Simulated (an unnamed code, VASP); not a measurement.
# Cross-check of SiC (Moissanite 3C) between VASP and the unnamed code, part 2 of 2

Wanted: the spread between two codes on one cell, functional and k mesh. The cell is taken from a series of runs on this material, whose earlier steps may have relaxed, scaled, displaced or heated it; both programs get it as it stands.

VASP 6.6.1 and the unnamed code.

So far: Starting point; VASP: zone-centre phonons, LDA.

### 3. The unnamed code: zone-centre phonons, LDA

Level of this step: the unnamed code beside VASP: Kohn-Sham DFT, plane waves, LDA (unnamed code).

Unnamed-code runs on norm-conserving files, of PseudoDojo where its log says so.

The same cell, functional (in two slightly different forms) and mesh now go to the unnamed code.

input.yaml reads:

```yaml
crystal:
  lattice:
    - [-2.1626207487, 0.0, 2.1626207487]
    - [0.0, 2.1626207487, 2.1626207487]
    - [-2.1626207487, 2.1626207487, 0.0]
  atoms:
    - { symbol: Si, position: [0.0, 0.0, 0.0] }
    - { symbol: C, position: [0.25, 0.25, 0.25] }
kpoints:
  mp_grid: { grid: [12, 12, 12] }
hamiltonian:
  xc: lda
  pseudopotentials: { kind: nc, accuracy: standard }
scf:
  occupations: { method: fixed }
output:
  eigenvalues: true
basis:
  ecutwfc: 1115.667
phonons:
  method: dfpt
  dielectric: true
  rigid_motions: translations
  qmesh: [4, 4, 4]
  temperatures: { t_max: 1000, t_step: 50 }
  qpath:
    path:
      - [[0.0, 0.0, 0.0], [0.0, 0.5, 0.5], [0.0, 0.625, 0.375]]
      - [[-0.375, 0.375, 0.0], [0.0, 0.0, 0.0], [0.0, 0.5, 0.0], [-0.25, 0.5, 0.25], [0.0, 0.5, 0.5]]
    npoints: 12
```

Command:

```bash
dft run input.yaml --threads 8 --pin off --max-ram 16384MiB --backend cpu --events-out ev --progress --plain --runs-dir out
```

What it wrote:

```text
Warning: phonons: the dynamical matrix that this run interpolates holds no multipole term above the dipole-dipole one, and a site of this crystal is no centre of inversion, so its interpolated transverse optical and acoustic branches and sound speeds can stay off near Gamma, and the density of states and the thermodynamics with them. What a run solves at a wave vector of phonons.qpoints, Gamma apart, where the deck admits one, is free of this, and under fd what a larger phonons.supercell samples
Engine: dft, x86_64-unknown-linux-gnu
Pseudopotentials: kind: nc
Pseudopotential: Si, nc, valence charge 4, recommended cutoff 435.38218 eV (normal), Si.nc.paw (PseudoDojo's, or run here from an input of PseudoDojo's; its table is named by hamiltonian.pseudopotentials.accuracy)
Pseudopotential: C, nc, valence charge 4, recommended cutoff 1115.666836 eV (normal), C.nc.paw (PseudoDojo's, or run here from an input of PseudoDojo's; its table is named by hamiltonian.pseudopotentials.accuracy)
Functional definition: SPW92
  exchange = slater_x
  correlation = pw_c
Crystal: 2 atoms, lattice volume = 20.229 Å³
Basis set: ecut = 1115.667 eV, 1687 PW (Γ), exchange–correlation on 72×72×72 points (8 copies of the dense FFT grid, shifted against one another)
Bands: 8, of which v1, the nominal top of the filled ones, is band 4 counted from 1 (3 counted from 0)
Symmetry: 24 space group operations
k-points: 280 of 1728 (irreducible under 4 space group operations, time reversal used)
Non-local potential: Si, projectors of the file, l = 0: 2, l = 1: 2, l = 2: 2
Non-local potential: C, projectors of the file, l = 0: 2, l = 1: 2
Initial density: superposition of atomic densities (chi_scale 0.1, normalization cell, long waves kept (reshape's long-wave potential 0.00 eV rms))
Initial wavefunctions: pseudopotential atomic-orbital guess
Functional: x = slater, c = lda
SCF iter   1: F=—  HF=-282.461280 eV  |F-HF|=—  |Δ(HF+E_count)|=         —  Δρ=1.48e-1  dr2=5.29e0  ethr=3.10e-3  ⟨swp⟩=4.6  Hψ=16002  notcnv=0  defer=524
preconditioner: auto → none  [insulator: Δε(μ)=3.441 eV  Ē_g=14.922 eV  n_scr=0 (ndim 8)  ℏωp=23.4 eV  f_vac=0.000  ε∞_Penn≈3.4]
SCF iter   2: F=—  HF=-280.838081 eV  |F-HF|=—  |Δ(HF+E_count)|=    1.62e0  Δρ=5.08e-2  dr2=3.33e-1  ethr=3.10e-3  ⟨swp⟩=3.1  Hψ=7333  notcnv=0  defer=526
SCF iter   3: F=—  HF=-280.743922 eV  |F-HF|=—  |Δ(HF+E_count)|=   9.42e-2  Δρ=1.93e-2  dr2=3.81e-2  ethr=3.10e-3  ⟨swp⟩=2.6  Hψ=4254  notcnv=0  defer=529
SCF iter   4: F=—  HF=-280.734908 eV  |F-HF|=—  |Δ(HF+E_count)|=   9.01e-3  Δρ=1.07e-3  dr2=1.12e-4  ethr=4.76e-4  ⟨swp⟩=2.0  Hψ=2664  notcnv=0  defer=542
SCF iter   5: F=—  HF=-280.734952 eV  |F-HF|=—  |Δ(HF+E_count)|=   4.33e-5  Δρ=1.70e-4  dr2=2.30e-6  ethr=1.40e-6  ⟨swp⟩=2.0  Hψ=3563  notcnv=0  defer=546
SCF iter   6: F=—  HF=-280.734951 eV  |F-HF|=—  |Δ(HF+E_count)|=   1.57e-7  Δρ=2.22e-5  dr2=5.15e-8  ethr=2.87e-8  ⟨swp⟩=2.0  Hψ=3118  notcnv=0  defer=10
SCF iter   7: F=—  HF=-280.734951 eV  |F-HF|=—  |Δ(HF+E_count)|=   3.92e-8  Δρ=2.23e-6  dr2=3.65e-10  ethr=6.44e-10  ⟨swp⟩=1.9  Hψ=3051  notcnv=0
SCF iter   8: F=-280.734951 eV  HF=-280.734951 eV  |F-HF|=1.42e-12  |Δ(HF+E_count)|=  9.84e-11  Δρ=1.43e-7  dr2=2.34e-12  ethr=1.25e-12  ⟨swp⟩=7.3  Hψ=13828  notcnv=0
SCF 1 converged in 8 iterations: F = -280.734951 eV  dr2 = 2.34e-12
NSCF: frozen V_eff on 2 k-points
DFPT response loops at Γ: preconditioner auto → none (the input reference at scf.mixing.eps_inf says where Resta's filter doesn't serve); β = 0.50; Broyden in place of MSR1
── the response to a field inside a basis, on 12×12×12 k-points: an SCF that follows is theirs, and a resumed run solves both again ──
Bands: 5, of which v1, the nominal top of the filled ones, is band 4 counted from 1 (3 counted from 0)
k-points: 182 of 1728 (irreducible under 6 space group operations, time reversal used)
Initial density: handed on by an earlier stage of this run
Initial wavefunctions: pseudopotential atomic-orbital guess (no wavefunctions were taken with the density)
Eigensolver: Dense (182 Hₖ)
SCF iter   1: F=—  HF=-280.734546 eV  |F-HF|=—  |Δ(HF+E_count)|=         —  Δρ=8.05e-5  dr2=1.14e-7  ethr=1.00e-1
preconditioner: auto → none  [insulator: Δε(μ)=1.473 eV  Ē_g=10.740 eV  n_scr=0 (ndim 8)  ℏωp=23.4 eV  f_vac=0.000  ε∞_Penn≈5.7]
SCF iter   2: F=-280.734546 eV  HF=-280.734546 eV  |F-HF|=4.57e-8  |Δ(HF+E_count)|=   1.34e-7  Δρ=4.06e-5  dr2=2.89e-8  ethr=1.43e-9
SCF 1 converged in 2 iterations: F = -280.734546 eV  dr2 = 2.89e-8
DFPT response loops at Γ: mixed as the last ones told, above
NSCF: frozen V_eff on 72 k-points
NSCF: frozen V_eff on 1872 k-points
DFPT response loops at q = (0, 0, 0.25) (fractional): mixed as the last ones told, above
NSCF: frozen V_eff on 952 k-points
DFPT response loops at q = (0, 0, -0.5) (fractional): preconditioner auto → Resta (q_TF=auto, 2.337 Å⁻¹)  ε∞=6.8 (no band partly filled); β = 1.00, the filter's whole step (`scf.mixing.beta` (0.50) is not read by the response loops at its default; to damp them type it under 1.00, their step now; it binds the ground state too); Broyden in place of MSR1
NSCF: frozen V_eff on 1020 k-points
[...]
SCF converged after 8 iterations
Free energy (F): -280.734951 eV
Harris-Foulkes:  -280.734951 eV  (|F-HF|=1.42e-12)
Internal energy: -280.734951 eV  (E = F + TS)
E sigma→0 (E₀):  -280.734951 eV
Fermi energy:    9.537978 eV
--- Per-component energies (eV) ---
  E_band       = 28.883343
  E_kinetic    = 162.542778
  E_local      = -92.266702  (includes V_loc(G=0)·N_el)
  E_nonlocal   = 7.991589
  E_hartree    = 31.218390
  E_xc         = -103.280331
  E_vxc        = -111.821088  (∫ρ·V_xc dr)
  E_ewald      = -286.940675
  E_smearing   = -0.000000  (= −TS)
  E_closure    = -0.000000  (closes the sum)
  Σ components = -280.734951   (vs F -280.734951, Δ=0.00e0)
--- Band table (eV; the first three rows and the last of 280) ---
  k-point 0: bands = ["-5.9647", "9.5380", "9.5380", "9.5380", "16.0929", "16.8977", "16.8977", "16.8977"]
  k-point 1: bands = ["-5.8261", "8.8167", "9.4417", "9.4417", "16.2701", "17.0750", "17.0750", "17.0913"]
  k-point 2: bands = ["-5.4140", "7.1675", "9.2038", "9.2038", "16.0496", "17.4175", "17.4175", "18.0331"]
  k-point 279: bands = ["-0.7563", "1.6405", "6.2953", "6.2953", "10.8484", "13.8202", "23.6141", "23.6141"]
--- Phonons (Γ-DFPT): 2 representative perturbations + reference, on 280 of 1728 k-points (Σ response iterations 6) ---
  k mesh reduced under 4 symmetry operations, with k and −k counted as one. Each operation leaves every solved perturbation unchanged. A smaller set is not considered because the run solves the response to a homogeneous field
  ASR residual: 9.793e-5 → 0.000e0 eV/Å²; symmetrization residual: 3.748e-7 eV/Å²
  ASR residual per site (eV/Å²): 5.68e-6 9.79e-5
  Γ frequencies (cm⁻¹): 0.00 0.00 0.00 798.32 798.32 798.32
  ε∞ (high-frequency dielectric tensor):
        6.868617     0.000000     0.000000
        0.000000     6.868617    -0.000000
        0.000000    -0.000000     6.868617
  ε⁰ (static dielectric tensor: ions relaxed, cell fixed):
       10.231231    -0.000000     0.000000
       -0.000000    10.231231     0.000000
        0.000000     0.000000    10.231231
  ε⁰ − ε∞ (ionic part):
        3.362614    -0.000000     0.000000
       -0.000000     3.362614     0.000000
        0.000000     0.000000     3.362614
  softest optical mode at Γ: 798.32 cm⁻¹; the repairs (sum rule, projections) moved no ω² at Γ by more than (1.51 cm⁻¹)²
  Born effective charges Z* (e; rows j = field, columns β = displacement):
    site 0:
         2.72250   -0.00000    0.00000
        -0.00000    2.72250    0.00000
         0.00000   -0.00000    2.72250
    site 1:
        -2.72250    0.00000   -0.00000
         0.00000   -2.72250   -0.00000
        -0.00000    0.00000   -2.72250
  Z* charge neutrality: 3.221e-5 e pre-enforcement
  solved inside a basis spanned on kpoints, on 12×12×12 k-points, its susceptibility summed on 16×16×16: ε∞ is read to err by 1.8e-2, Z* by 8.5e-3 e (field_mesh: kpoints solves on kpoints); Z* is corrected for what the basis lacks
  optical modes at Γ without the LO–TO term, one row a degenerate level:
      ω (cm⁻¹)  modes    IR ((D/Å)²/amu)
        798.32      3            60.9771
  optical modes at Γ + LO–TO along q̂ = [1.0000, 0.0000, 0.0000]:
      ω (cm⁻¹)  modes    IR ((D/Å)²/amu)
        798.32      2            40.6514
        974.33      1            20.3257
  optical modes at Γ + LO–TO along q̂ = [0.0000, 1.0000, 0.0000]:
      ω (cm⁻¹)  modes    IR ((D/Å)²/amu)
        798.32      2            40.6514
        974.33      1            20.3257
  optical modes at Γ + LO–TO along q̂ = [0.0000, 0.0000, 1.0000]:
      ω (cm⁻¹)  modes    IR ((D/Å)²/amu)
        798.32      2            40.6514
        974.33      1            20.3257
--- Phonons (arbitrary-q DFPT): 8 irreducible q on the 4×4×4 mesh ---
  q = [0.0000, 0.0000, 0.0000] (star 1, of the zone-centre solve; hermiticity 3.80e-8, symmetrization 5.41e-16): -0.00 0.00 0.00 798.32 798.32 798.32
  q = [0.0000, 0.0000, 0.2500] (star 8, 2 solved perturbations on 936 of 1728 k-point pairs; hermiticity 2.79e-8, symmetrization 7.68e-15): 196.89 196.89 406.65 784.81 784.81 926.61
  q = [0.0000, 0.0000, -0.5000] (star 4, 2 solved perturbations on 476 of 1728 k-point pairs; hermiticity 2.71e-8, symmetrization 1.52e-14): 260.53 260.53 615.75 773.12 773.12 841.95
  q = [0.0000, 0.2500, 0.2500] (star 6, 4 solved perturbations in 1608 linear systems a pass and spin channel, the states on 510 of 1728 k-point pairs; hermiticity 1.52e-8, symmetrization 5.30e-15): 276.50 276.50 402.09 783.63 783.63 929.71
  q = [0.0000, 0.2500, -0.5000] (star 24, 4 solved perturbations in 5328 linear systems a pass and spin channel, the states on 1728 of 1728 k-point pairs; hermiticity 2.02e-8, symmetrization 1.38e-14): 328.69 405.73 544.39 769.74 777.59 864.45
  q = [0.0000, 0.2500, -0.2500] (star 12, 4 solved perturbations in 2892 linear systems a pass and spin channel, the states on 936 of 1728 k-point pairs; hermiticity 2.83e-8, symmetrization 1.84e-14): 288.80 399.51 489.27 766.08 788.93 882.26
  q = [0.0000, -0.5000, -0.5000] (star 3, 4 solved perturbations in 886 linear systems a pass and spin channel, the states on 280 of 1728 k-point pairs; hermiticity 1.82e-8, symmetrization 2.25e-15): 366.35 366.35 634.78 769.09 769.09 830.82
  q = [0.2500, -0.5000, -0.2500] (star 6, 4 solved perturbations in 1544 linear systems a pass and spin channel, the states on 510 of 1728 k-point pairs; hermiticity 2.95e-8, symmetrization 4.37e-15): 402.87 464.15 537.96 744.42 780.58 861.35
  sum rule: each row above includes the acoustic sum rule's correction from the zone centre's row sums; it moved no ω² by more than (1.49 cm⁻¹)²
  mesh force constants: q→R imaginary residual 1.21e-18; ASR residual 9.793e-5 → 0.000e0 eV/Å²; symmetrization residual 1.066e-14 eV/Å²
  interpolated dispersion: 75 rows × 6 modes
  density of states and harmonic sums: on the 28×28×28 q-mesh, interpolated from the force constants of a 4×4×4 supercell (with the dipole–dipole term)
  largest difference from the sums on the solved wave vectors: F 6.80e-3 eV, S 1.09e-5 and C_V 3.97e-6 eV/K
  zero-point energy: 0.222787 eV/cell   skipped modes (ω ≤ 0): 3   left out of the sums: 2.28e-5 of the cell's modes: C_V's classical limit lies that fraction below 3 k_B per atom; for a crystal, a wire or a layer, F and S can be off by more, and a phonons.interpolated_qmesh denser along its periods is the remedy for the sampling
```

It took 90 s on 8 threads of Intel Xeon at 2.70GHz, shared host; peak memory 2.5 GiB.

Reading the cycles: dr2 is the Hartree energy of the density residual (eV), the measure of convergence; HF is the Harris–Foulkes estimate of the energy, which meets the free energy F at convergence.

### 4. Differences

Known differences besides the potentials themselves: fixed occupations in the unnamed code, narrow Gaussian smearing in VASP; VASP's run holds the zone centre alone; VASP's response is taken on the typed mesh, the unnamed code refines its own for the field response alone; the cutoff is 1115.67 eV in the unnamed code and 600 eV in VASP; VASP's log shows a relativistic correction to its local exchange, the unnamed code's none. Total energies have different zeros and are not compared.

Both answers:

```csv
quantity,unnamed code,VASP,difference
ε∞ xx,6.87,6.93,-0.86 %
ε∞ yy,6.87,6.93,-0.86 %
ε∞ zz,6.87,6.93,-0.86 %
Born charge of Si1 (mean of the diagonal) (e),2.72,2.72,+0.01
Born charge of C2 (mean of the diagonal) (e),-2.72,-2.72,-0.01
optical mode 1 to 3 (cm⁻¹),798.3,799.7,-0.17 %
```

Modes are paired by rising frequency, not by their patterns, so a pair may set unlike modes beside each other; they are those without the splitting of longitudinal modes.

### 5. Summary of results

| Quantity | Value |
| --- | --- |
| r.m.s. difference of the optical zone-centre modes, each program's sorted by frequency (zone-centre phonons, LDA) | 1.3 cm⁻¹ |
| difference in ε∞ xx (zone-centre phonons, LDA) | -0.9 % |

**Reading.** The r.m.s. difference of the optical zone-centre modes, each program's sorted by frequency is 1.3 cm⁻¹ (zone-centre phonons, LDA). Among the rows given in per cent, the largest difference of the zone-centre phonons, LDA pair is in ε∞ xx, -0.9 %. Such differences can come from data sets, numerical settings and the points named under the comparisons, not from the functional's error against experiment.

[Lines on the potential files, build, host, timing and source positions are cut from VASP's logs without a mark.]

[Logs are printed without paths, hosts, clocks, repeated set-up lines and the standing remarks that a program may print on its own settings, such as how far it seeks lower states.]

[Hosts, paths, dates, database ids (printed as entryN), source tags and the programs' standing remarks are cut or masked in the printed files.]

[VASP runs that did not converge can be left out without a line of their own.]
